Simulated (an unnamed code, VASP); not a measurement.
**Cross-check of HfS3 between VASP and the unnamed code**

One calculation is typed for both programs; each brings its own data sets. How far apart do they land? The cell is taken from a series of runs on this material, whose earlier steps may have relaxed, scaled, displaced or heated it; both programs get it as it stands. Other levels of theory on this material are compared in a session of their own.

Program: the unnamed code. Level of theory: plane waves, with VASP 6.6.1 beside it; LDA. Results are calculated unless marked as measured.

### 1. The structure

It takes space group P2_1/m (No. 11, monoclinic). Conventional cell: a = 4.985 Å, b = 3.552 Å, c = 8.795 Å, α = 90.00°, β = 97.39°, γ = 90.00°. Nearest to Hf lie 8 S at 2.56 to 2.65 Å. Nearest to S lie 1 S at 2.09 Å and 2 Hf at 2.56 Å. S has 4 Hf at 2.56 to 2.65 Å nearest. Nearest to S lie 1 S at 2.09 Å and 2 Hf at 2.56 Å. Farther neighbours and most contacts between anions are not listed.

### 2. The unnamed code: relaxation of cell and atoms, LDA

The unnamed code runs on its default PAW (the set named soft_2) files.

The relaxed volume is the usual yardstick between codes: in a stiff, nearly cubic crystal its relative difference is about their pressure difference at one cell divided by the bulk modulus.

The input, input.yaml:

```yaml
crystal:
  lattice:
    - [4.9846143567, 0.0, 0.0112534666]
    - [0.0, 3.5522925436, 0.0]
    - [-1.1508678096, 0.0, 8.7198056657]
  atoms:
    - { symbol: Hf, position: [0.2855286651, 0.75, 0.6566951598] }
    - { symbol: Hf, position: [0.7144713349, 0.25, 0.3433048402] }
    - { symbol: S, position: [0.8821705126, 0.75, 0.1677887268] }
    - { symbol: S, position: [0.1178294874, 0.25, 0.8322112732] }
    - { symbol: S, position: [0.2374149919, 0.25, 0.4453764387] }
    - { symbol: S, position: [0.7625850081, 0.75, 0.5546235613] }
    - { symbol: S, position: [0.5358212351, 0.25, 0.8301334834] }
    - { symbol: S, position: [0.4641787649, 0.75, 0.1698665166] }
kpoints:
  mp_grid: { grid: [4, 4, 2] }
hamiltonian:
  xc: lda
scf:
  occupations: { method: gaussian, width: 0.02 }
output:
  forces: true
  stress: true
  eigenvalues: true
  write_density: true
  write_potential: true
  elf: true
  volumetric_format: npy
basis:
  ecutwfc: 260.0
relax:
  adjacent_minimum: "off"
  f_tol: 0.005
  max_steps: 80
  cell: { stress_tol: 0.05 }
```

The run is started by

```sh
> dft run input.yaml --threads 4 --pin off --max-ram 15360MiB --backend cpu --events-out ev --progress --plain --runs-dir out
```

Numbers of over 12 decimals in the logs are rounded to 6 here.

The log of the run:

```text
Warning: basis.ecutwfc = 260 eV is below the records' recommended 420 eV, and the density's cutoff is lower with it unless basis.ecutrho_ratio is high enough to keep the records' density cutoff: compare with a run at a higher cutoff
Engine: dft, aarch64-unknown-linux-gnu
Pseudopotentials: kind: paw
Pseudopotential: Hf, paw, valence charge 26, recommended cutoff 420 eV (normal), Hf.paw
Pseudopotential: S, paw, valence charge 6, recommended cutoff 420 eV (normal), S.paw
Functional definition: SPW92
  exchange = slater_x
  correlation = pw_c
Crystal: 8 atoms, lattice volume = 154.446 Å³
Basis set: ecut = 260 eV, 1473 PW (Γ)
Bands: 53, of which v1, the nominal top of the filled ones, is band 44 counted from 1 (43 counted from 0)
Symmetry: 4 space group operations
Space group: P21/m (ITA 11), of the structure as read, at distance tolerance 5.4e-5 Å
k-points: 18 of 32
Non-local potential: Hf, projectors of the file, l = 0: 3, l = 1: 2, l = 2: 2, l = 3: 3
Non-local potential: S, projectors of the file, l = 0: 2, l = 1: 2, l = 2: 2
PAW form: soft (Blöchl's): semilocal exchange-correlation on the pseudo side does not see the compensation charge
PAW frozen core: Hf, regenerated for the run's functional, and the local potential with it (the file was generated under x = pbe(κ = 0.804, μ = 0.219515), c = pbe(β = 0.066725))
PAW frozen core: S, regenerated for the run's functional, and the local potential with it (the file was generated under x = pbe(κ = 0.804, μ = 0.219515), c = pbe(β = 0.066725))
PAW one-centre angular grid: Hf, 590 points (default); XC on 64 Gauss nodes
PAW one-centre angular grid: S, 110 points (default); XC on 64 Gauss nodes
Initial density: superposition of atomic densities (neutral atoms: chi_scale 0, normalization atom), corrected by the library's trained network
Initial wavefunctions: pseudopotential atomic-orbital guess
Functional: x = slater, c = lda
SCF iter   1: F=—  HF=-36179.585170 eV  |F-HF|=—  |Δ(HF+E_count)|=         —  Δρ=8.76e-3  dr2=1.93e-1  ethr=1.77e-3  ⟨swp⟩=6.5  Hψ=3444  notcnv=0
preconditioner: auto → Resta (q_TF=auto, 2.484 Å⁻¹)  ε∞=5.9  [insulator: Δε(μ)=0.744 eV  Ē_g=11.505 eV  σ=0.020 eV  W_gap=1.00  n_scr=40 (ndim 8)  ℏωp=25.4 eV  f_vac=0.023  D(μ)=0.00/eV (n_scr^D=0)  ε∞_Penn≈5.9]
SCF iter   2: F=—  HF=-36179.253170 eV  |F-HF|=—  |Δ(HF+E_count)|=   3.32e-1  Δρ=5.10e-3  dr2=6.57e-2  ethr=2.19e-4  ⟨swp⟩=2.0  Hψ=1990  notcnv=0  defer=62
SCF iter   3: F=—  HF=-36179.217578 eV  |F-HF|=—  |Δ(HF+E_count)|=   3.56e-2  Δρ=1.96e-3  dr2=4.91e-3  ethr=7.46e-5  ⟨swp⟩=2.8  Hψ=1816  notcnv=0  defer=62
SCF iter   4: F=—  HF=-36179.214366 eV  |F-HF|=—  |Δ(HF+E_count)|=   3.21e-3  Δρ=6.45e-4  dr2=6.66e-4  ethr=5.58e-6  ⟨swp⟩=2.1  Hψ=1487  notcnv=0  defer=62
[...]
basis re-selected at this cell: Δ(F+E_penalty+E_count) = -1.761e-9 eV, ΔP = -0.000 GPa vs the last step (what re-selecting the basis moved, of the pressure what is left beyond the Pulay correction that the steps carried, after the strain that the cell walked since its last selection, with what the two solves' SCF thresholds leave and, on support functions, any second-order correction that the steps lacked; it is no m [...]
SCF converged after 5 iterations
Free energy (F): -36179.214156 eV
Harris-Foulkes:  -36179.214156 eV  (|F-HF|=0.00e0)
Internal energy: -36179.214156 eV  (E = F + TS)
E sigma→0 (E₀):  -36179.214156 eV
Fermi energy:    10.255490 eV
--- Per-component energies (eV) ---
  E_band       = -363.084661
  E_kinetic    = 1498.917885
  E_local      = -17169.209556  (includes V_loc(G=0)·N_el)
  E_nonlocal   = -2231.056036
  E_hartree    = 7963.002138
  E_xc         = -1176.267342
  E_vxc        = -1064.416246  (∫ρ·V_xc dr)
  E_paw        = -16838.964026  (= ΣΔE_a)
  E_vpaw       = 2676.674987  (= ΣTr[D̂ρ^β])
  E_aug_tail   = 0.000073  (compensation charges beyond the density's cutoff)
  E_ewald      = -8231.470961
  E_core_change = 5.833670  (= ΣΔE_core)
  E_smearing   = -0.000000  (= −TS)
  E_closure    = -0.000000  (closes the sum)
  Σ components = -36179.214156   (vs F -36179.214156, Δ=0.00e0)
--- Forces (eV/Å), atoms counted from 1 ---
  atom   1  Hf    -0.00083979    -0.00000000     0.00107248
  atom   2  Hf     0.00083979     0.00000000    -0.00107248
  atom   3  S     -0.00052956     0.00000000     0.00027464
  atom   4  S      0.00052956    -0.00000000    -0.00027464
  atom   5  S      0.00026129    -0.00000000     0.00048588
  atom   6  S     -0.00026129     0.00000000    -0.00048588
  atom   7  S     -0.00024131     0.00000000    -0.00005306
  atom   8  S      0.00024131    -0.00000000     0.00005306
  max |Σ_I F_I| component: 2.71e-19 eV/Å
--- Stress (GPa, compression-positive) ---
       -0.003799      -0.000000      -0.004021
       -0.000000      -0.001808      -0.000000
       -0.004021      -0.000000      -0.027370
  P = ⅓ Tr σ = -0.0110 GPa (-0.110 kbar)
--- Band table (eV; the first three rows and the last of 18) ---
  k-point 0: bands = [... 40 lower, 9.2656, 9.4282, 9.7331, 9.7957, 10.7254, 11.4672, 13.6033, 13.6754, ... 5 higher]
  k-point 1: bands = [... 40 lower, 9.3917, 9.4072, 9.6780, 9.7078, 10.6669, 11.5104, 13.6341, 13.6532, ... 5 higher]
  k-point 2: bands = [... 40 lower, 8.5386, 8.7117, 9.0612, 9.0711, 12.3541, 12.6587, 13.6936, 13.7097, ... 5 higher]
  k-point 17: bands = [... 40 lower, 8.1573, 8.1573, 8.5890, 8.5890, 11.1673, 11.1673, 13.4053, 13.4053, ... 5 higher]
--- Relaxed structure (1 steps of the walk, 1 accepted, 1 SCFs on fresh bases) ---
  F+E_penalty+E_count = -36179.21415614 eV   max|allowed force component| = 1.072e-3 eV/Å   (the final SCF, on the basis selected at the relaxed cell)
  cell:  # Å, volume = 154.4459 Å³
    - [4.9846143567, 0.0, 0.0112534666]
    - [0.0, 3.5522925436, 0.0]
    - [-1.1508678096, 0.0, 8.7198056657]
  atoms:
    - { symbol: Hf, position: [0.2855286651, 0.750000, 0.656695] }
    - { symbol: Hf, position: [0.7144713349, 0.250000, 0.343305] }
    - { symbol: S, position: [0.8821705126, 0.750000, 0.167789] }
    - { symbol: S, position: [0.1178294874, 0.250000, 0.832211] }
    - { symbol: S, position: [0.2374149919, 0.250000, 0.445376] }
    - { symbol: S, position: [0.762585, 0.750000, 0.554624] }
    - { symbol: S, position: [0.5358212351, 0.250000, 0.830133] }
    - { symbol: S, position: [0.4641787649, 0.750000, 0.169867] }
```

Elapsed: 3.1 s, on 4 threads of Arm Neoverse V2, shared host; peak memory 0.44 GiB.

The column dr2 measures how far the density is from self-consistency, as an energy; F and HF (Harris–Foulkes) agree once it is small.

### 3. VASP: relaxation of cell and atoms, LDA

The same cell, functional (in two slightly different forms), mesh and smearing now go to VASP, with its own data sets.

Lines of VASP's logs that name or quote its potential files are left out.

The input, INCAR:

```
SYSTEM = HfS3
PREC = Accurate
ENCUT = 500
EDIFF = 1E-07
NELM = 120
ISMEAR = 0
SIGMA = 0.02
LREAL = .FALSE.
ALGO = Normal
GGA = CA
NBANDS = 36
LASPH = .TRUE.
LORBIT = 11
LWAVE = .FALSE.
LCHARG = .FALSE.
ISIF = 3
IBRION = 2
NSW = 80
EDIFFG = -0.005
GGA_COMPAT = .FALSE.
NELMIN = 4
EFERMI = MIDGAP
KPAR = 2
```

The input, POSCAR:

```
HfS3
1.0
    4.9846140000      0.0000000000      0.0112530000
    0.0000000000      3.5522930000      0.0000000000
   -1.1508680000      0.0000000000      8.7198060000
Hf S
2 6
Direct
    0.2855287061      0.7499997889      0.6566951083
    0.7144714944      0.2499999296      0.3433048914
    0.8821705714      0.7499997889      0.1677888172
    0.1178294551      0.2499999296      0.8322112975
    0.2374150779      0.2499999296      0.4453764646
    0.7625851227      0.7499997889      0.5546235352
    0.5358212276      0.2499999296      0.8301334231
    0.4641787724      0.7499997889      0.1698665769
```

The input, KPOINTS:

```
Automatic mesh
0
Gamma
4 4 2
0 0 0
```

Potentials, in the order of the species: Hf_pv and S (LDA family, release 64).

The run is started by

```sh
> mpirun -np 2 vasp_std
```

The log of the run:

```text
[banner, memory and clock lines left out]
running    2 mpi-ranks, on    1 nodes
 distrk:  each k-point on    1 cores,    2 groups
 distr:  one band on    1 cores,    1 groups

 POSCAR found type information on POSCAR HfS
 POSCAR found :  2 types and       8 ions
 LDA part: xc-table for (Slater(with rela. corr.)+CA(PZ))
 , standard interpolation
 POSCAR, INCAR and KPOINTS ok, starting setup
 FFT: planning ... GRIDC
 FFT: planning ... GRID_SOFT
 FFT: planning ... GRID
 WAVECAR not read
 entering main loop
       N       E                     dE             d eps       ncg     rms          rms(c)
DAV:   1     0.303284122406E+03    0.30328E+03   -0.27323E+04  1296   0.138E+03
DAV:   2    -0.381135199480E+02   -0.34140E+03   -0.33202E+03  1616   0.304E+02
DAV:   3    -0.620841806933E+02   -0.23971E+02   -0.23744E+02  1616   0.688E+01
DAV:   4    -0.626229327213E+02   -0.53875E+00   -0.53640E+00  1696   0.117E+01
DAV:   5    -0.626368037108E+02   -0.13871E-01   -0.13851E-01  1672   0.179E+00    0.738E+01
DAV:   6    -0.599960292833E+02    0.26408E+01   -0.71121E+00  1524   0.981E+00    0.501E+01
DAV:   7    -0.598541263192E+02    0.14190E+00   -0.32232E+00  1716   0.796E+00    0.448E+00
DAV:   8    -0.597370116852E+02    0.11711E+00   -0.82685E-01  1580   0.407E+00    0.282E+00
DAV:   9    -0.597383644539E+02   -0.13528E-02   -0.97677E-02  1672   0.121E+00    0.100E+00
DAV:  10    -0.597373118636E+02    0.10526E-02   -0.13666E-02  1636   0.465E-01    0.862E-01
DAV:  11    -0.597368890325E+02    0.42283E-03   -0.24744E-03  1592   0.213E-01    0.116E-01
DAV:  12    -0.597368639058E+02    0.25127E-04   -0.19969E-04  1636   0.709E-02    0.584E-02
DAV:  13    -0.597368640658E+02   -0.15997E-06   -0.27734E-05  1640   0.211E-02    0.438E-02
DAV:  14    -0.597368648141E+02   -0.74834E-06   -0.11079E-05  1620   0.121E-02    0.523E-02
DAV:  15    -0.597368635727E+02    0.12414E-05   -0.42124E-06  1528   0.836E-03    0.643E-03
DAV:  16    -0.597368635783E+02   -0.55520E-08   -0.30523E-07  1336   0.261E-03
   1 F= -.59736864E+02 E0= -.59736864E+02  d E =-.597369E+02
[... from here on, the cycles between the ionic steps are left out ...]
   2 F= -.59732429E+02 E0= -.59732429E+02  d E =0.443420E-02
   3 F= -.59739035E+02 E0= -.59739035E+02  d E =-.217191E-02
   4 F= -.59739035E+02 E0= -.59739035E+02  d E =-.217146E-02
   7 F= -.59739220E+02 E0= -.59739220E+02  d E =-.358715E-04
   8 F= -.59739221E+02 E0= -.59739221E+02  d E =-.377052E-04
   9 F= -.59739236E+02 E0= -.59739236E+02  d E =-.143649E-04
  10 F= -.59739236E+02 E0= -.59739236E+02  d E =-.148585E-04
  11 F= -.59739248E+02 E0= -.59739248E+02  d E =-.118011E-04
  12 F= -.59739248E+02 E0= -.59739248E+02  d E =-.119840E-04
  13 F= -.59739257E+02 E0= -.59739257E+02  d E =-.918902E-05
  14 F= -.59739265E+02 E0= -.59739265E+02  d E =-.168603E-04
  15 F= -.59739273E+02 E0= -.59739273E+02  d E =-.744300E-05
  16 F= -.59739277E+02 E0= -.59739277E+02  d E =-.119484E-04
  17 F= -.59739282E+02 E0= -.59739282E+02  d E =-.502049E-05
 trial-energy change:   -0.000005  1 .order   -0.000005   -0.000006   -0.000004
 step:   0.7339(harm=  0.7339)  dis= 0.00108  next Energy=   -59.739287 (dE=-0.988E-05)
 bond charge predicted
       N       E                     dE             d eps       ncg     rms          rms(c)
DAV:   1    -0.597392679924E+02    0.14055E-04   -0.44887E-03  1300   0.326E-01    0.405E-02
DAV:   2    -0.597392895054E+02   -0.21513E-04   -0.27902E-04  1456   0.807E-02    0.199E-02
DAV:   3    -0.597392874595E+02    0.20458E-05   -0.46907E-06  1676   0.129E-02    0.130E-02
DAV:   4    -0.597392864968E+02    0.96276E-06   -0.27602E-06  1604   0.685E-03    0.612E-03
DAV:   5    -0.597392864177E+02    0.79086E-07   -0.31276E-07  1332   0.272E-03
  18 F= -.59739286E+02 E0= -.59739286E+02  d E =-.940671E-05
 curvature:  -2.75 expect dE=-0.144E-04 dE for cont linesearch -0.388E-08
 trial: gam=-0.06107 g(F)=  0.401E-05 g(S)=  0.125E-05 ort =-0.533E-06 (trialstep = 0.324E+00)
 search vector abs. value=  0.607E-05
 reached required accuracy - stopping structural energy minimisation
```

Hardware: 2 MPI ranks of Intel Xeon Platinum 8375C at 2.90GHz (Ice Lake), shared host.

Parts of OUTCAR (step 3):

```text
ion  position               nearest neighbor table
   1  0.286  0.750  0.657-   7 2.56   7 2.56   5 2.56   5 2.56   4 2.56   4 2.56   6 2.65   6 2.65

  LATTYP: Found a simple monoclinic cell.
 ALAT       =     4.9846267021
 B/A-ratio  =     0.7126497554
 C/A-ratio  =     1.7645104155
 COS(beta)  =    -0.1286100049

 Subroutine GETGRP returns: Found  4 space group operations
 (whereof  2 operations were pure point group operations)

The static configuration has the point symmetry S_2 .
 The point group associated with its full space group is C_2h.

 Found     18 irreducible k-points:

   k-points           NKPTS =     18   k-points in BZ     NKDIM =     18   number of bands    NBANDS=     36

   dimension x,y,z NGX =    36 NGY =   28 NGZ =   64
   dimension x,y,z NGXF=    72 NGYF=   56 NGZF=  128

   ENCUT  =  500.0 eV  36.75 Ry    6.06 a.u.   9.09  6.48 16.04*2*pi/ulx,y,z

   NELECT =      56.0000    total number of electrons

 k-points in reciprocal lattice and weights: Automatic mesh
   0.00000000  0.00000000  0.00000000       0.031
   0.25000000  0.00000000  0.00000000       0.062
   0.50000000  0.00000000  0.00000000       0.031
   0.00000000  0.25000000  0.00000000       0.062
   0.25000000  0.25000000  0.00000000       0.125
   0.50000000  0.25000000  0.00000000       0.062
   0.00000000  0.50000000  0.00000000       0.031
   0.25000000  0.50000000  0.00000000       0.062
   0.50000000  0.50000000  0.00000000       0.031
[...]
0.25000000  0.50000000  0.50000000       0.062
   0.50000000  0.50000000  0.50000000       0.031

 average (electrostatic) potential at core
       1 -37.5156       2 -37.5156       3 -87.1993       4 -87.1993       5 -86.3250
       6 -86.3250       7 -87.2181       8 -87.2181

 E-fermi :   5.1292

 k-point     1 :       0.0000    0.0000    0.0000
  band No.  band energies     occupation
    ...
     24       4.1090      2.00000
     25       4.1347      2.00000
     26       4.2972      2.00000
     27       4.6002      2.00000
     28       4.6529      2.00000
     29       5.6001      0.00000
     30       6.3561      0.00000
     31       8.4784      0.00000
     32       8.5628      0.00000
     33       8.9584      0.00000
    ...

 k-point     2 :       0.2500    0.0000    0.0000
  band No.  band energies     occupation
    ...
     24       3.4958      2.00000
     25       4.2658      2.00000
     26       4.3178      2.00000
     27       4.4886      2.00000
     28       4.7108      2.00000
     29       5.8948      0.00000
     30       6.3853      0.00000
     31       7.3867      0.00000
     32       7.7271      0.00000
     33       8.1034      0.00000
    ...

 k-point     3 :       0.5000    0.0000    0.0000
  band No.  band energies     occupation
    ...
     24       2.8409      2.00000
     25       3.9903      2.00000
     26       4.3977      2.00000
     27       4.4770      2.00000
     28       4.4889      2.00000
     29       5.7493      0.00000
     30       6.1221      0.00000
     31       6.3513      0.00000
     32       6.3684      0.00000
     33       7.6764      0.00000
    ...

  Total        0.0065126     -0.0067346      0.0105011      0.0000000      0.0000000      0.0021385
  in kB        0.0679078     -0.0702228      0.1094967      0.0000000      0.0000000      0.0222983
  external PRESSURE =       0.0357273 kB  Pullay stress =       0.0000000 kB

  energy-cutoff  :      500.00
  volume of cell :      153.65
      direct lattice vectors                 reciprocal lattice vectors
     4.981260145  0.000000000  0.013932833     0.200678422  0.000000000  0.026453655
     0.000000000  3.548912688  0.000000000     0.000000000  0.281776445  0.000000000
    -1.145335579  0.000000000  8.688558801    -0.000321805  0.000000000  0.115051466

 POSITION                                       TOTAL-FORCE (eV/Angst)
 -----------------------------------------------------------------------------------
      0.66894      2.66168      5.71092        -0.001638      0.000000     -0.002756
      3.16699      0.88723      2.99157         0.001638     -0.000000      0.002756
      4.19908      2.66168      1.46449         0.004378      0.000000     -0.001811
     -0.36315      0.88723      7.23801        -0.004378     -0.000000      0.001811
      0.67291      0.88723      3.86987        -0.001161     -0.000000     -0.000903
      3.16301      2.66168      4.83262         0.001161      0.000000      0.000903
      1.71223      0.88723      7.22301         0.002574     -0.000000      0.000098
      2.12370      2.66168      1.47948        -0.002574      0.000000     -0.000098
 -----------------------------------------------------------------------------------
    total drift:                                0.000028      0.001005     -0.000523

  FREE ENERGIE OF THE ION-ELECTRON SYSTEM (eV)
  ---------------------------------------------------
  free  energy   TOTEN  =       -59.7392864177 eV

  energy  without entropy=      -59.7392864177  energy(sigma->0) =      -59.73928642

 reached required accuracy - stopping structural energy minimisation

 total charge
# of ion       s       p       d       tot
------------------------------------------
    1        0.293   6.513   1.635   8.442
    2        0.293   6.513   1.635   8.442
    3        1.367   2.324   0.000   3.690
    4        1.367   2.324   0.000   3.690
    5        1.321   2.462   0.000   3.784
    6        1.321   2.462   0.000   3.784
    7        1.366   2.328   0.000   3.694
    8        1.366   2.328   0.000   3.694
--------------------------------------------------
tot          8.694  27.256   3.271  39.221

[... 3 further parts left out ...]
```

The run keeps the 4 symmetry operations of its start, so it cannot find a distortion of lower symmetry.

### 4. Side by side

Known differences besides the potentials themselves: the two LDA forms differ slightly; the data sets hold 88 valence electrons in the unnamed code (on its default PAW (the set named soft_2) files) and 56 in VASP; the cutoff is 260 eV in the unnamed code and 500 eV in VASP; VASP's log shows a relativistic correction to its local exchange, the unnamed code's none; the unnamed code adds a Pulay correction to the stress that steers its cell, VASP none; the unnamed code's log warns that its cutoff lies below the recommended one. Total energies have different zeros and are not compared.

Compared:

```csv
quantity,unnamed code,VASP,difference
volume (Å³),154.45,153.65,+0.52 %
"edge a after relaxation, in the typed setting (Å)",4.985,4.981,+0.07 %
"edge b after relaxation, in the typed setting (Å)",3.552,3.549,+0.10 %
"edge c after relaxation, in the typed setting (Å)",8.795,8.764,+0.36 %
```

### 5. What came out

| Property | Result |
| --- | --- |
| difference in volume (relaxation of cell and atoms, LDA) | 0.52 % |

**Reading.** The difference in volume is 0.52 % (relaxation of cell and atoms, LDA), within the 1.2 % picked in this series as the mark of a large difference, as far as the stopping tolerances let one tell. The data sets hold unlike numbers of valence electrons (88 in the unnamed code and 56 in VASP), so part of the differences may come from the potentials. 4 further pairs of this series are not shown here. Such differences can come from data sets, numerical settings and the points named under the comparisons, not from the functional's error against experiment.

[Lines on the potential files, build, host, timing and source positions are cut from VASP's logs without a mark.]

[Logs are printed without paths, hosts, clocks, repeated set-up lines and the standing remarks that a program may print on its own settings, such as how far it seeks lower states.]

[Hosts, paths, dates, database ids (printed as entryN), source tags and the programs' standing remarks are cut or masked in the printed files.]

[VASP runs that did not converge can be left out without a line of their own.]
